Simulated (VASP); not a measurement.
# TeRh (Cmcm) in VASP: a series of runs, part 2 of 2

VASP 6.6.1. The steps go on from the part before.

## (3) Single point, PBEsol (strain -0.0750 x Voigt [1, 0, 0, 0, 0, 0])

INCAR

```
PREC     = Accurate       # precision mode
ENCUT    = 520            # plane-wave cutoff, eV
EDIFF    = 1E-6           # SCF threshold, eV
ISMEAR   = 0              # smearing method
SIGMA    = 0.15           # smearing width, eV
LREAL    = F              # projectors in reciprocal space
LASPH    = T              # aspherical terms in the spheres
NELM     = 60             # most SCF steps
ALGO     = Normal         # electronic algorithm
ISIF     = 2              # what is computed and relaxed
LWAVE    = F              # write WAVECAR
LCHARG   = T              # write CHGCAR
GGA      = PS             # functional
LELF     = T              # ELF
LVHAR    = T            
NBANDS   = 29             # bands
```

KPOINTS

```
regular mesh
0
Gamma
  12 12 8
```

POSCAR

```
TeRh
1.0
    3.6907494548      0.0000000000      0.0000000000
   -1.8453747274      3.4554408507      0.0000000000
    0.0000000000      0.0000000000      5.6600000000
Te Rh
2 2
Direct
    0.3333333333      0.6666666667      0.2500000000
    0.6666666667      0.3333333333      0.7500000000
    0.0000000000      0.0000000000      0.0000000000
    0.0000000000      0.0000000000      0.5000000000
```

Potentials or basis: VASP PAW PBE potentials, release 64 (Te, Rh_pv).

The run is started by

```
$ cat potpaw_PBE.64/Te/POTCAR potpaw_PBE.64/Rh_pv/POTCAR > POTCAR
$ mpirun -np 1 vasp_std > vasp.out
```

OUTCAR:

```text
PREC = Accurate
   ENCUT = 520
   EDIFF = 1E-6
   ISMEAR = 0
   LREAL = F
   LASPH = T
   NELM = 60
   ISIF = 2
   GGA = PS

 ion  position               nearest neighbor table
   1  0.333  0.667  0.250-   3 2.60   4 2.60   3 2.60   4 2.60   3 2.70   4 2.70   2 3.57   2 3.57
                             2 3.57   2 3.57   2 3.65   2 3.65
   2  0.667  0.333  0.750-   3 2.60   4 2.60   3 2.60   4 2.60   3 2.70   4 2.70   1 3.57   1 3.57
                             1 3.57   1 3.57   1 3.65   1 3.65
   3  0.000  0.000  0.000-   1 2.60   2 2.60   2 2.60   1 2.60   2 2.70   1 2.70   4 2.83   4 2.83

   4  0.000  0.000  0.500-   1 2.60   2 2.60   2 2.60   1 2.60   2 2.70   1 2.70   3 2.83   3 2.83

  LATTYP: Found a base centered orthorhombic cell.
 ALAT       =     3.6907494548
 B/A-ratio  =     1.8724873596
 C/A-ratio  =     1.5335638654

  Lattice vectors:

 A1 = (   1.8453747274,  -3.4554408507,   0.0000000000)
 A2 = (   1.8453747274,   3.4554408507,   0.0000000000)
 A3 = (   0.0000000000,   0.0000000000,   5.6600000000)

Analysis of symmetry for initial positions (statically):
=====================================================================
 Subroutine PRICEL returns:
 Original cell was already a primitive cell.

 Routine SETGRP: Setting up the symmetry group for a
 base centered orthorhombic supercell.

 Subroutine GETGRP returns: Found  8 space group operations
 (whereof  4 operations were pure point group operations)
 out of a pool of  8 trial point group operations.

The static configuration has the point symmetry C_2h.
 The point group associated with its full space group is D_2h.

Analysis of symmetry for dynamics (positions and initial velocities):
=====================================================================
 Subroutine PRICEL returns:
 Original cell was already a primitive cell.
[... 129 lines left out ...]
   EFERMI_NEDOS =   21; number of points for ismear=-14 and -15
   IALGO  =     38    algorithm
   IMIX   =      4    mixing-type and parameters
     AMIX     =   0.40;   BMIX     =  1.00
     AMIX_MAG =   1.60;   BMIX_MAG =  1.00
  volume/ion in A,a.u.               =      18.05       121.78
  Fermi-wavevector in a.u.,A,eV,Ry     =   1.366721  2.582728 25.414669  1.867925
  Thomas-Fermi vector in A             =   2.492836
   LORBIT       =      0    0 simple, 1 ext, 2 COOP (PROOUT), +10 PAW based schemes
   GGA     = PS    functional components
   LHFCALC =     F    Hartree Fock is set to
   AEXX    =    0.0000 exact exchange contribution
   IVDW    =     0    specifies the selected vdW correction
   LEPSILON=     F    determine dielectric tensor
   LRPA    =     F    only Hartree local field effects (RPA)
 non-spin polarized calculation
 Gauss-broadening in eV      SIGMA  =   0.15
  energy-cutoff  :      520.00
  volume of cell :       72.18
 maximum number of plane-waves:      1970
   NGX = 13   NGY = 15   NGZ = 21

 number of electron      42.0000009 magnetization

 Free energy of the ion-electron system (eV)
  ---------------------------------------------------
  ext. energy  EPLUGINS =         0.00000000
  ---------------------------------------------------
  free energy    TOTEN  =       -24.30031531 eV

  energy without entropy =      -24.27435470  energy(sigma->0) =      -24.28733500

 E-fermi :  11.8197     XC(G=0): -12.2469

 val. band max:       11.8165782122   @ k =   0.4167   0.2500   0.1250
 cond. band min:      11.8217642010   @ k =  -0.4167   0.0833   0.5000
 fundamental gap:      0.0051859888
 Fermi energy:        11.8197018406

 k-point     1 :       0.0000    0.0000    0.0000
  band No.  band energies     occupation
      1     -34.9357      2.00000
      2     -34.7359      2.00000
      3     -34.7165      2.00000
      4     -34.6899      2.00000
      5     -34.6760      2.00000
      6     -34.5953      2.00000
[... 757 lines left out ...]
     28      20.0421      0.00000
     29      20.9377      0.00000

 [... further k-points ...]

------------------------ aborting loop because EDIFF is reached ----------------------------------------

  FORCE on cell =-STRESS in cart. coord.  units (eV):
  Direction    XX          YY          ZZ          XY          YZ          ZX
  --------------------------------------------------------------------------------------
  -------------------------------------------------------------------------------------
  Total        9.2558574      4.9503067      4.4502963      0.0000000      0.0000000      0.0000000
  in kB      205.4436778    109.8773643     98.7790958      0.0000000      0.0000000      0.0000000
  external PRESSURE =     138.0333793 kB  Pullay stress =       0.0000000 kB

 VOLUME and BASIS-vectors are now :
 -----------------------------------------------------------------------------
  energy-cutoff  :      520.00
  volume of cell :       72.18
      direct lattice vectors                 reciprocal lattice vectors
     3.690749455  0.000000000  0.000000000     0.270947679  0.144699337  0.000000000
    -1.845374727  3.455440851  0.000000000     0.000000000  0.289398674  0.000000000
     0.000000000  0.000000000  5.660000000     0.000000000  0.000000000  0.176678445

 POSITION                                       TOTAL-FORCE (eV/Angst)
 -----------------------------------------------------------------------------------
     -0.00000      2.30363      1.41500        -0.000000     -0.771791      0.000000
      1.84537      1.15181      4.24500         0.000000      0.771791     -0.000000
      0.00000      0.00000      0.00000         0.000000      0.000000     -0.000000
      0.00000      0.00000      2.83000         0.000000      0.000000     -0.000000
 -----------------------------------------------------------------------------------
    total drift:                               -0.000000      0.000000      0.000000

  FREE ENERGIE OF THE ION-ELECTRON SYSTEM (eV)
  ---------------------------------------------------
  free  energy   TOTEN  =       -24.3003153089 eV

  energy  without entropy=      -24.2743546960  energy(sigma->0) =      -24.28733500
```

stdout:

```text
POSCAR found type information on POSCAR TeRh
 POSCAR found :  2 types and       4 ions
 scaLAPACK will be used
 -----------------------------------------------------------------------------
|                                                                             |
|                                                                             |
|     You enforced a specific xc type in the INCAR file but a different       |
|     I HOPE YOU KNOW WHAT YOU ARE DOING!                                     |
|                                                                             |
 -----------------------------------------------------------------------------

 LDA part: xc-table for (Slater+PW92), standard interpolation
 POSCAR, INCAR and KPOINTS ok, starting setup
 FFT: planning ... GRIDC
 FFT: planning ... GRID_SOFT
 FFT: planning ... GRID
 WAVECAR not read
 entering main loop
```

It took 8.9 min on 1 thread of AMD EPYC 7R43 (Zen 3), shared host; peak memory 0.44 GiB.

What came out:

- Free energy: -24.3003 eV
- Pressure: 13.8 GPa
- Largest force: 0.772 eV/Å
- Band gap on the k mesh: zero (bands 21 and 22 overlap by 2.93 eV)

Forces in eV/Å, atoms in the order of the input:
```
Te   0.000 -0.772  0.000
Te   0.000  0.772  0.000
Rh   0.000  0.000  0.000
Rh   0.000  0.000  0.000
```

Stress tensor (GPa, compression positive):
```
20.54  0.00  0.00
 0.00 10.99  0.00
 0.00  0.00  9.88
```

Levels at points of the mesh, in eV from the Fermi level:
| k point | band 19 | band 20 | band 21 | band 22 | band 23 | band 24 |
| --- | --- | --- | --- | --- | --- | --- |
| (0.00, 0.00, 0.00) | -1.22 | -0.65 | 0.25 | 0.64 | 2.49 | 3.28 |
| (0.50, 0.00, 0.00) | -2.14 | -1.73 | -1.42 | -0.05 | 2.01 | 3.56 |
| (0.00, 0.50, 0.00) | -2.21 | -1.66 | -1.59 | -0.31 | 1.90 | 3.84 |
| (0.00, 0.00, 0.50) | -1.52 | -1.52 | 1.68 | 1.68 | 2.04 | 2.04 |
| (0.50, 0.00, 0.50) | -1.93 | -1.93 | 0.10 | 0.10 | 1.83 | 1.83 |
| (0.00, 0.50, 0.50) | -2.17 | -2.17 | 0.53 | 0.53 | 1.63 | 1.63 |

Caveat: the cell differs from its parent crystal (strain -0.0750 x Voigt [1, 0, 0, 0, 0, 0]); the stress differs along the axes, from 10 to 21 GPa; the PAW data sets were made with another functional, which shifts forces and pressure a little; spin-orbit coupling is left out, which moves the levels of the heavy elements.

## (4) Single point, PBEsol (strain -0.0500 x Voigt [1, 0, 0, 0, 0, 0])

INCAR

```
SYSTEM = TeRh
PREC = Accurate
ENCUT = 520
EDIFF = 1E-6
ISMEAR = 0
SIGMA = 0.15
LREAL = .FALSE.
LASPH = .TRUE.
NELM = 60
ALGO = Normal
ISIF = 2
LWAVE = .FALSE.
LCHARG = .FALSE.
GGA = PS
NBANDS = 29
```

KPOINTS

```
Automatic mesh
0
G
  12 12 8
  0 0 0
```

Edit POSCAR of step 3 so:

```diff
@@ -2,4 +2,4 @@
 1.0
-    3.6907494548      0.0000000000      0.0000000000
-   -1.8453747274      3.4554408507      0.0000000000
+    3.7904994401      0.0000000000      0.0000000000
+   -1.8952497200      3.4554408507      0.0000000000
     0.0000000000      0.0000000000      5.6600000000
```

Potentials or basis: VASP PAW PBE potentials, release 64 (Te, Rh_pv).

The run is started by

```
$ cat potpaw_PBE.64/Te/POTCAR potpaw_PBE.64/Rh_pv/POTCAR > POTCAR
$ mpirun -np 1 vasp_std > vasp.out
```

OUTCAR:

```text
SYSTEM = TeRh
   PREC = Accurate
   ENCUT = 520
   EDIFF = 1E-6
   ISMEAR = 0
   LREAL = .FALSE.
   LASPH = .TRUE.
   NELM = 60
   ISIF = 2
   GGA = PS

 ion  position               nearest neighbor table
   1  0.333  0.667  0.250-   3 2.63   4 2.63   3 2.63   4 2.63   3 2.70   4 2.70   2 3.60   2 3.60
                             2 3.60   2 3.60   2 3.65   2 3.65
   2  0.667  0.333  0.750-   3 2.63   4 2.63   3 2.63   4 2.63   3 2.70   4 2.70   1 3.60   1 3.60
                             1 3.60   1 3.60   1 3.65   1 3.65
   3  0.000  0.000  0.000-   1 2.63   2 2.63   2 2.63   1 2.63   2 2.70   1 2.70   4 2.83   4 2.83

   4  0.000  0.000  0.500-   1 2.63   2 2.63   2 2.63   1 2.63   2 2.70   1 2.70   3 2.83   3 2.83

  LATTYP: Found a base centered orthorhombic cell.
 ALAT       =     3.7904994401
 B/A-ratio  =     1.8232113764
 C/A-ratio  =     1.4932069215

  Lattice vectors:

 A1 = (   1.8952497200,  -3.4554408507,   0.0000000000)
 A2 = (   1.8952497201,   3.4554408507,   0.0000000000)
 A3 = (   0.0000000000,   0.0000000000,   5.6600000000)

Analysis of symmetry for initial positions (statically):
=====================================================================
 Subroutine PRICEL returns:
 Original cell was already a primitive cell.

 Routine SETGRP: Setting up the symmetry group for a
 base centered orthorhombic supercell.

 Subroutine GETGRP returns: Found  8 space group operations
 (whereof  4 operations were pure point group operations)
 out of a pool of  8 trial point group operations.

The static configuration has the point symmetry C_2h.
 The point group associated with its full space group is D_2h.

Analysis of symmetry for dynamics (positions and initial velocities):
=====================================================================
 Subroutine PRICEL returns:
 Original cell was already a primitive cell.

 Routine SETGRP: Setting up the symmetry group for a
 base centered orthorhombic supercell.
[... 127 lines left out ...]
   IALGO  =     38    algorithm
   IMIX   =      4    mixing-type and parameters
     AMIX     =   0.40;   BMIX     =  1.00
     AMIX_MAG =   1.60;   BMIX_MAG =  1.00
  volume/ion in A,a.u.               =      18.53       125.07
  Fermi-wavevector in a.u.,A,eV,Ry     =   1.354625  2.559870 24.966819  1.835009
  Thomas-Fermi vector in A             =   2.481781
   LORBIT       =      0    0 simple, 1 ext, 2 COOP (PROOUT), +10 PAW based schemes
   GGA     = PS    functional components
   LHFCALC =     F    Hartree Fock is set to
   AEXX    =    0.0000 exact exchange contribution
   IVDW    =     0    specifies the selected vdW correction
   LEPSILON=     F    determine dielectric tensor
   LRPA    =     F    only Hartree local field effects (RPA)
 non-spin polarized calculation
 Gauss-broadening in eV      SIGMA  =   0.15
  energy-cutoff  :      520.00
  volume of cell :       74.13
 maximum number of plane-waves:      2010
   NGX = 15   NGY = 15   NGZ = 21

 number of electron      42.0000009 magnetization

 Free energy of the ion-electron system (eV)
  ---------------------------------------------------
  ext. energy  EPLUGINS =         0.00000000
  ---------------------------------------------------
  free energy    TOTEN  =       -24.50272024 eV

  energy without entropy =      -24.47465064  energy(sigma->0) =      -24.48868544

 E-fermi :  11.3438     XC(G=0): -12.1046

 val. band max:       11.3414413501   @ k =   0.1667   0.2500   0.3750
 cond. band min:      11.3448671151   @ k =   0.0000   0.1667   0.3750
 fundamental gap:      0.0034257650
 Fermi energy:        11.3438029459

 k-point     1 :       0.0000    0.0000    0.0000
  band No.  band energies     occupation
      1     -35.3000      2.00000
      2     -35.0968      2.00000
      3     -35.0935      2.00000
      4     -35.0723      2.00000
      5     -35.0707      2.00000
      6     -35.0018      2.00000
[... 757 lines left out ...]
     28      19.4754      0.00000
     29      20.4388      0.00000

 [... further k-points ...]

------------------------ aborting loop because EDIFF is reached ----------------------------------------

  FORCE on cell =-STRESS in cart. coord.  units (eV):
  Direction    XX          YY          ZZ          XY          YZ          ZX
  --------------------------------------------------------------------------------------
  -------------------------------------------------------------------------------------
  Total        5.8935729      3.1331627      2.4206039      0.0000000      0.0000000      0.0000000
  in kB      127.3716908     67.7138012     52.3140065      0.0000000      0.0000000      0.0000000
  external PRESSURE =      82.4664995 kB  Pullay stress =       0.0000000 kB

 VOLUME and BASIS-vectors are now :
 -----------------------------------------------------------------------------
  energy-cutoff  :      520.00
  volume of cell :       74.13
      direct lattice vectors                 reciprocal lattice vectors
     3.790499440  0.000000000  0.000000000     0.263817477  0.144699337  0.000000000
    -1.895249720  3.455440851  0.000000000     0.000000000  0.289398674  0.000000000
     0.000000000  0.000000000  5.660000000     0.000000000  0.000000000  0.176678445

 POSITION                                       TOTAL-FORCE (eV/Angst)
 -----------------------------------------------------------------------------------
     -0.00000      2.30363      1.41500        -0.000000     -0.446203     -0.000000
      1.89525      1.15181      4.24500         0.000000      0.446203      0.000000
      0.00000      0.00000      0.00000        -0.000000      0.000000      0.000000
      0.00000      0.00000      2.83000         0.000000      0.000000      0.000000
 -----------------------------------------------------------------------------------
    total drift:                               -0.000000      0.000000     -0.000000

  FREE ENERGIE OF THE ION-ELECTRON SYSTEM (eV)
  ---------------------------------------------------
  free  energy   TOTEN  =       -24.5027202425 eV

  energy  without entropy=      -24.4746506420  energy(sigma->0) =      -24.48868544
```

OSZICAR:

```text
N       E                     dE             d eps       ncg     rms          rms(c)
DAV:   1     0.381531299691E+03    0.38153E+03   -0.23282E+04 13742   0.142E+03
DAV:   2    -0.101450685896E+02   -0.39168E+03   -0.38137E+03 13667   0.396E+02
DAV:   3    -0.246429323485E+02   -0.14498E+02   -0.14253E+02 14733   0.762E+01
DAV:   4    -0.248588007468E+02   -0.21587E+00   -0.21555E+00 13815   0.912E+00
DAV:   5    -0.248633249527E+02   -0.45242E-02   -0.45240E-02 14195   0.135E+00    0.169E+01
DAV:   6    -0.246008195355E+02    0.26251E+00   -0.52670E-01 13805   0.612E+00    0.910E+00
DAV:   7    -0.245427180688E+02    0.58101E-01   -0.30587E-01 12915   0.349E+00    0.281E+00
DAV:   8    -0.245034523849E+02    0.39266E-01   -0.16257E-01 13120   0.345E+00    0.938E-01
DAV:   9    -0.245036792270E+02   -0.22684E-03   -0.41056E-03 14324   0.364E-01    0.827E-01
DAV:  10    -0.245033594845E+02    0.31974E-03   -0.45852E-03 13430   0.573E-01    0.410E-01
DAV:  11    -0.245028404673E+02    0.51902E-03   -0.52871E-04 12920   0.164E-01    0.237E-01
DAV:  12    -0.245027760597E+02    0.64408E-04   -0.12342E-04 13855   0.530E-02    0.988E-02
DAV:  13    -0.245027292399E+02    0.46820E-04   -0.56681E-05 13150   0.546E-02    0.354E-02
DAV:  14    -0.245027208000E+02    0.84399E-05   -0.17058E-05 13943   0.261E-02    0.122E-02
DAV:  15    -0.245027202425E+02    0.55751E-06   -0.14310E-06  7282   0.932E-03
   1 F= -.24502720E+02 E0= -.24488685E+02  d E =-.280696E-01
```

It took 8.2 min on 1 thread of AMD EPYC 7R43 (Zen 3), shared host; peak memory 0.44 GiB.

What came out:

- Free energy: -24.5027 eV
- Pressure: 8.2 GPa
- Largest force: 0.446 eV/Å
- Band gap on the k mesh: zero (bands 21 and 22 overlap by 2.90 eV)

Forces on the atoms (eV/Å):
```
Te   0.000 -0.446  0.000
Te   0.000  0.446  0.000
Rh   0.000  0.000  0.000
Rh   0.000  0.000  0.000
```

Caveat: the cell differs from its parent crystal (strain -0.0500 x Voigt [1, 0, 0, 0, 0, 0]); the stress differs along the axes, from 5 to 13 GPa; the PAW data sets were made with another functional, which shifts forces and pressure a little; spin-orbit coupling is left out, which moves the levels of the heavy elements.

## (5) Overview

```csv
cell,gap on the mesh (eV),pressure (GPa),largest force (eV/Å)
"a = 3.591, b = 3.894, c = 5.660 Å, angles 90.0, 90.0, 117.5°, 4 atoms",none,20.4,1.18
"a = 3.691, b = 3.917, c = 5.660 Å, angles 90.0, 90.0, 118.1°, 4 atoms",none,13.8,0.77
"a = 3.790, b = 3.941, c = 5.660 Å, angles 90.0, 90.0, 118.7°, 4 atoms",none,8.2,0.45
```

Alike in all rows: task single point; level PBEsol; potentials or basis VASP PAW PBE potentials, release 64 (Te, Rh_pv); no spin polarisation; k mesh 12 × 12 × 8; cutoff (eV) 520; smearing gaussian 0.15 eV.

Caveats: the PAW data sets were made with another functional, which shifts forces and pressure a little; spin-orbit coupling is left out, which moves the levels of the heavy elements; the stress differs along the axes, from 16 to 29 GPa (at least some runs); the stress differs along the axes, from 10 to 21 GPa (at least some runs); the stress differs along the axes, from 5 to 13 GPa (at least some runs).

Total energies depend on the potentials used, so only differences within one code and one set of settings carry meaning.
